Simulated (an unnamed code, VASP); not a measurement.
# MoS2: VASP beside the unnamed code

One calculation is typed for both programs; each brings its own data sets. How far apart do they land? The cell is taken from a series of runs on this material, whose earlier steps may have relaxed, scaled, displaced or heated it; both programs get it as it stands.

Calculated with the unnamed code; plane waves, with VASP 6.6.1 beside it; LDA.

## (1) Starting point

Symmetry: P6_3/mmc, No. 194, hexagonal system. The conventional cell has a = 3.123 Å, b = 3.123 Å, c = 12.077 Å, α = 90.00°, β = 90.00°, γ = 120.00°. Mo has 6 S at 2.38 Å nearest. S has 3 Mo at 2.38 Å nearest. Farther neighbours and most contacts between anions are not listed.

## (2) VASP: zone-centre phonons, LDA

Second derivatives magnify differences that forces hide, and they need a tight electronic threshold.

Lines of VASP's logs that name or quote its potential files are left out.

Input file INCAR:

```
SYSTEM = MoS2
PREC = Accurate
ENCUT = 500
EDIFF = 1E-08
NELM = 120
ISMEAR = 0
SIGMA = 0.01
LREAL = .FALSE.
ALGO = Normal
GGA = PW92
NBANDS = 32
LASPH = .TRUE.
LORBIT = 11
LWAVE = .FALSE.
LCHARG = .FALSE.
ISIF = 2
IBRION = 8
LEPSILON = .TRUE.
GGA_COMPAT = .FALSE.
EFERMI = MIDGAP
KPAR = 2
```

Input file POSCAR:

```
MoS2
1.0
    3.1228738283      0.0000000000      0.0000000000
   -1.5614369149      2.7044880677      0.0000000000
    0.0000000000      0.0000000000     12.0766028626
Mo S
2 4
Direct
    0.3333333334      0.6666666668      0.2500000000
    0.6666666668      0.3333333334      0.7500000000
    0.3333333334      0.6666666668      0.6212847525
    0.6666666668      0.3333333334      0.1212847525
    0.3333333334      0.6666666668      0.8787152475
    0.6666666668      0.3333333334      0.3787152475
```

Input file KPOINTS:

```
Automatic mesh
0
Gamma
9 9 2
0 0 0
```

PAW data sets: Mo_sv and S (LDA family, release 64).

Command:

```sh
$ mpirun -np 2 vasp_std
```

Numbers of over 12 decimals in the logs are rounded to 6 here.

The program printed:

```text
[banner, memory and clock lines left out]
running    2 mpi-ranks, on    1 nodes
 distrk:  each k-point on    1 cores,    2 groups
 distr:  one band on    1 cores,    1 groups

 POSCAR found type information on POSCAR MoS
 POSCAR found :  2 types and       6 ions
|                                                                             |
|               ----> ADVICE to this user running VASP <----                  |
|                                                                             |
|     You enforced a specific xc type in the INCAR file but a different       |
|     [... a line on the potential file left out ...]
|     I HOPE YOU KNOW WHAT YOU ARE DOING!                                     |
|                                                                             |

 LDA part: xc-table for (Slater(with rela. corr.)+PW92), standard interpolation
 POSCAR, INCAR and KPOINTS ok, starting setup
 FFT: planning ... GRIDC
 FFT: planning ... GRID_SOFT
 FFT: planning ... GRID
 WAVECAR not read
 entering main loop
       N       E                     dE             d eps       ncg     rms          rms(c)
DAV:   1     0.467624372472E+03    0.46762E+03   -0.28786E+04  1712   0.151E+03
DAV:   2    -0.244810170469E+02   -0.49211E+03   -0.47899E+03  1832   0.406E+02
DAV:   3    -0.512916920011E+02   -0.26811E+02   -0.26603E+02  2000   0.833E+01
DAV:   4    -0.517830090690E+02   -0.49132E+00   -0.49020E+00  1848   0.111E+01
DAV:   5    -0.517937874147E+02   -0.10778E-01   -0.10773E-01  1904   0.163E+00    0.373E+01
DAV:   6    -0.496408697206E+02    0.21529E+01   -0.17144E+01  1760   0.248E+01    0.125E+01
DAV:   7    -0.492667561131E+02    0.37411E+00   -0.73185E+00  1752   0.156E+01    0.902E+00
DAV:   8    -0.489503795156E+02    0.31638E+00   -0.12508E+00  1920   0.685E+00    0.267E+00
DAV:   9    -0.489575585438E+02   -0.71790E-02   -0.10688E-01  2016   0.154E+00    0.114E+00
DAV:  10    -0.489501582701E+02    0.74003E-02   -0.44747E-02  1912   0.131E+00    0.238E-01
DAV:  11    -0.489500685882E+02    0.89682E-04   -0.20575E-03  1904   0.263E-01    0.126E-01
DAV:  12    -0.489500389700E+02    0.29618E-04   -0.14677E-04  1888   0.598E-02    0.826E-02
DAV:  13    -0.489500194519E+02    0.19518E-04   -0.19193E-04  1968   0.749E-02    0.198E-02
DAV:  14    -0.489500177624E+02    0.16895E-05   -0.19782E-05  1872   0.281E-02    0.997E-03
DAV:  15    -0.489500177778E+02   -0.15393E-07   -0.79690E-07  1920   0.502E-03    0.364E-03
DAV:  16    -0.489500176392E+02    0.13860E-06   -0.66079E-07  1952   0.511E-03    0.635E-04
DAV:  17    -0.489500176429E+02   -0.36816E-08   -0.37581E-08  1608   0.106E-03
   1 F= -.48950018E+02 E0= -.48950018E+02  d E =0.000000E+00
 Linear response reoptimize wavefunctions to high precision
DAV:   1    -0.489500176422E+02    0.69849E-09   -0.14319E-09  1208   0.209E-04
DAV:   2    -0.489500176422E+02   -0.41837E-10   -0.11809E-10  1144   0.676E-05
 Linear response G [H, r] |phi>, progress :
  Direction:   1
       N       E                     dE             d eps       ncg     rms
RMM:   1    -0.267227510081E+03   -0.26723E+03   -0.24905E+02  2759   0.294E+02
RMM:   2    -0.246665878847E+03    0.20562E+02   -0.13762E+02  2440   0.506E+01
RMM:   3    -0.248435964370E+03   -0.17701E+01   -0.91948E+00  2766   0.131E+01
RMM:   4    -0.248522022171E+03   -0.86058E-01   -0.77067E-01  2906   0.324E+00
RMM:   5    -0.248528753683E+03   -0.67315E-02   -0.85616E-02  3085   0.102E+00
RMM:   6    -0.248529729432E+03   -0.97575E-03   -0.10860E-02  3098   0.352E-01
RMM:   7    -0.248529769448E+03   -0.40015E-04   -0.57664E-04  3238   0.813E-02
RMM:   8    -0.248529770312E+03   -0.86412E-06   -0.91349E-04  3132   0.283E-02
RMM:   9    -0.248529782035E+03   -0.11723E-04   -0.21807E-03  3187   0.139E-02
RMM:  10    -0.248529783825E+03   -0.17900E-05   -0.78558E-04  3079   0.907E-03
RMM:  11    -0.248529774219E+03    0.96063E-05   -0.17485E-04  3105   0.761E-03
RMM:  12    -0.248529784178E+03   -0.99589E-05   -0.11688E-03  3006   0.709E-03
RMM:  13    -0.248529786736E+03   -0.25579E-05   -0.62460E-04  2800   0.691E-03
RMM:  14    -0.248529788791E+03   -0.20550E-05   -0.55774E-04  2561   0.686E-03
RMM:  15    -0.248529785535E+03    0.32553E-05   -0.62615E-04  2409   0.684E-03
 Linear response G [H, r] |phi>, progress :
  Direction:   2
       N       E                     dE             d eps       ncg     rms
RMM:   1    -0.274367051639E+03   -0.27437E+03   -0.35265E+02  2763   0.296E+02
RMM:   2    -0.256453058380E+03    0.17914E+02   -0.14312E+02  2493   0.507E+01
RMM:   3    -0.258391848373E+03   -0.19388E+01   -0.98316E+00  2743   0.132E+01
RMM:   4    -0.258498725514E+03   -0.10688E+00   -0.10410E+00  2925   0.332E+00
RMM:   5    -0.258495209943E+03    0.35156E-02   -0.11193E-01  3105   0.105E+00
RMM:   6    -0.258495630769E+03   -0.42083E-03   -0.11383E-02  3168   0.350E-01
[...]
RMM:   9    -0.188515761392E+01    0.26229E-03    0.62385E-06  2610   0.225E-02    0.205E-02
RMM:  10    -0.188526198415E+01   -0.10437E-03   -0.83316E-05  2730   0.988E-03    0.613E-03
RMM:  11    -0.188532025029E+01   -0.58266E-04   -0.10964E-04  2801   0.397E-03    0.208E-03
RMM:  12    -0.188533436253E+01   -0.14112E-04   -0.82473E-06  2847   0.158E-03    0.479E-04
RMM:  13    -0.188533717108E+01   -0.28085E-05    0.10926E-05  2797   0.910E-04    0.638E-04
[...]
RMM:  25    -0.672164495071E+00    0.38612E-08   -0.36917E-08  6933   0.136E-04    0.453E-07
 first order change of Fermi-energy  -0.11532E-03
 force on displaced ion       1 direction 1 : -21.405   0.002   0.000
 Born effective charge ion    1 direction 1 :  -1.134   0.001   0.000
 Linear response progress:
  Degree of freedom:   2/  4
       N       E                     dE             d eps       ncg     rms          rms(c)
RMM:   1    -0.103653035019E+01   -0.10365E+01    0.31150E-01  1784   0.198E+01
RMM:   2    -0.856387601253E+00    0.18014E+00   -0.28805E-01  2221   0.258E+00    0.203E-01
RMM:   3    -0.861091849620E+00   -0.47042E-02   -0.22891E-02  2549   0.623E-01    0.134E-01
RMM:   4    -0.860208360400E+00    0.88349E-03   -0.93558E-04  2800   0.130E-01    0.723E-02
RMM:   5    -0.859887144594E+00    0.32122E-03   -0.31046E-05  3087   0.388E-02    0.241E-02
RMM:   6    -0.859860861425E+00    0.26283E-04   -0.46326E-05  2894   0.127E-02    0.361E-03
RMM:   7    -0.859894406122E+00   -0.33545E-04   -0.47266E-05  2879   0.521E-03    0.167E-03
RMM:   8    -0.859908144000E+00   -0.13738E-04   -0.25074E-05  3053   0.247E-03    0.831E-04
RMM:   9    -0.859908139982E+00    0.40186E-08   -0.74085E-06  3007   0.107E-03    0.451E-04
RMM:  10    -0.859905863722E+00    0.22763E-05   -0.53652E-06  2897   0.606E-04    0.137E-04
RMM:  11    -0.859905700581E+00    0.16314E-06    0.14046E-06  3103   0.341E-04    0.568E-05
RMM:  12    -0.859905547136E+00    0.15344E-06   -0.18650E-07  3211   0.243E-04    0.153E-05
RMM:  13    -0.859905445972E+00    0.10116E-06    0.49532E-07  3094   0.200E-04    0.839E-06
RMM:  14    -0.859905459533E+00   -0.13560E-07    0.29789E-07  3233   0.182E-04    0.466E-06
RMM:  15    -0.859905483482E+00   -0.23950E-07    0.46847E-07  3106   0.174E-04    0.445E-06
RMM:  16    -0.859905494794E+00   -0.11311E-07    0.26377E-07  2965   0.168E-04    0.353E-06
RMM:  17    -0.859905482019E+00    0.12775E-07    0.35876E-07  2592   0.165E-04    0.241E-06
RMM:  18    -0.859905486911E+00   -0.48924E-08    0.44641E-07  2652   0.164E-04    0.219E-06
RMM:  19    -0.859905485922E+00    0.98924E-09    0.50153E-07  2371   0.163E-04    0.205E-06
RMM:  20    -0.859905485311E+00    0.61060E-09    0.47442E-07  2302   0.162E-04    0.208E-06
 first order change of Fermi-energy   0.16048E-04
 force on displaced ion       1 direction 3 :  -0.000  -0.000 -31.534
 Born effective charge ion    1 direction 3 :  -0.000   0.000  -0.792
 Linear response progress:
  Degree of freedom:   3/  4
       N       E                     dE             d eps       ncg     rms          rms(c)
RMM:   1    -0.104843484073E+00   -0.10484E+00   -0.12405E-01 12502   0.142E+00
RMM:   2    -0.904499581997E-01    0.14394E-01   -0.12575E-02  8304   0.445E-01    0.129E-01
RMM:   3    -0.908417532865E-01   -0.39180E-03   -0.64167E-04  8933   0.946E-02    0.709E-02
RMM:   4    -0.911787970786E-01   -0.33704E-03   -0.13658E-04  9096   0.445E-02    0.129E-02
RMM:   5    -0.911713483094E-01    0.74488E-05   -0.11382E-05  9402   0.104E-02    0.590E-03
RMM:   6    -0.911379815670E-01    0.33367E-04    0.34930E-07  9088   0.472E-03    0.140E-03
RMM:   7    -0.911449700243E-01   -0.69885E-05    0.83938E-07  9304   0.136E-03    0.832E-04
RMM:   8    -0.911509947339E-01   -0.60247E-05    0.12022E-06  9260   0.757E-04    0.385E-04
RMM:   9    -0.911515662686E-01   -0.57153E-06    0.18335E-06 10043   0.296E-04    0.122E-04
RMM:  10    -0.911511515506E-01    0.41472E-06    0.13637E-06  9881   0.158E-04    0.479E-05
RMM:  11    -0.911511227024E-01    0.28848E-07    0.12295E-06 10241   0.127E-04    0.897E-06
RMM:  12    -0.911511480882E-01   -0.25386E-07    0.12572E-06 10397   0.111E-04    0.422E-06
RMM:  13    -0.911511678392E-01   -0.19751E-07    0.12657E-06  9658   0.107E-04    0.163E-06
RMM:  14    -0.911511751509E-01   -0.73116E-08    0.12514E-06  8767   0.105E-04    0.445E-07
RMM:  15    -0.911511729691E-01    0.21818E-08    0.12494E-06  6624   0.105E-04    0.450E-07
RMM:  16    -0.911511727039E-01    0.26518E-09    0.12398E-06  6239   0.105E-04    0.374E-07
RMM:  17    -0.911511715062E-01    0.11978E-08    0.12349E-06  6214   0.105E-04    0.484E-07
RMM:  18    -0.911511728479E-01   -0.13417E-08    0.12264E-06  6181   0.105E-04    0.391E-07
RMM:  19    -0.911511717591E-01    0.10888E-08    0.12405E-06  6158   0.105E-04    0.492E-07
RMM:  20    -0.911511727253E-01   -0.96615E-09    0.12342E-06  6141   0.105E-04    0.485E-07
RMM:  21    -0.911511714560E-01    0.12692E-08    0.12379E-06  6179   0.105E-04    0.458E-07
 first order change of Fermi-energy   0.16148E-04
 force on displaced ion       3 direction 1 : -10.265   0.000  -0.001
 Born effective charge ion    3 direction 1 :   0.565  -0.000  -0.000
 Linear response progress:
  Degree of freedom:   4/  4
       N       E                     dE             d eps       ncg     rms          rms(c)
RMM:   1    -0.170246790157E+00   -0.17025E+00   -0.14598E-01  3731   0.154E+00
RMM:   2    -0.148519990926E+00    0.21727E-01   -0.14658E-02  2411   0.489E-01    0.382E-01
RMM:   3    -0.148599756798E+00   -0.79766E-04   -0.13537E-03  2456   0.136E-01    0.259E-01
RMM:   4    -0.148821791359E+00   -0.22203E-03   -0.39968E-04  2412   0.782E-02    0.355E-02
RMM:   5    -0.148829927086E+00   -0.81357E-05   -0.93725E-05  2388   0.468E-02    0.200E-02
RMM:   6    -0.148837724951E+00   -0.77979E-05    0.16355E-06  2655   0.130E-02    0.609E-03
RMM:   7    -0.148838022198E+00   -0.29725E-06   -0.37407E-06  2735   0.435E-03    0.241E-03
RMM:   8    -0.148840094013E+00   -0.20718E-05    0.28201E-07  2660   0.138E-03    0.781E-04
RMM:   9    -0.148842894487E+00   -0.28005E-05    0.59770E-07  2631   0.736E-04    0.257E-04
RMM:  10    -0.148843086074E+00   -0.19159E-06    0.15238E-07  2723   0.313E-04    0.791E-05
RMM:  11    -0.148842904496E+00    0.18158E-06   -0.80345E-08  2892   0.171E-04    0.421E-05
RMM:  12    -0.148842819598E+00    0.84899E-07   -0.18045E-07  2831   0.135E-04    0.212E-05
RMM:  13    -0.148842842579E+00   -0.22982E-07   -0.15257E-07  2944   0.121E-04    0.100E-05
RMM:  14    -0.148842862920E+00   -0.20340E-07   -0.91072E-08  2900   0.117E-04    0.522E-06
RMM:  15    -0.148842865494E+00   -0.25747E-08   -0.87189E-08  2612   0.114E-04    0.158E-06
 first order change of Fermi-energy   0.69121E+00
 force on displaced ion       3 direction 3 :  -0.000   0.000 -17.941
 Born effective charge ion    3 direction 3 :  -0.000   0.000   0.390
 Born effective charges drift removed
 Linear response finished
```

[end of part 1 of 3]

[Lines on the potential files, build, host, timing and source positions are cut from VASP's logs without a mark.]

[Logs are printed without paths, hosts, clocks, repeated set-up lines and the standing remarks that a program may print on its own settings, such as how far it seeks lower states.]

[Hosts, paths, dates, database ids (printed as entryN), source tags and the programs' standing remarks are cut or masked in the printed files.]

[VASP runs that did not converge can be left out without a line of their own.]
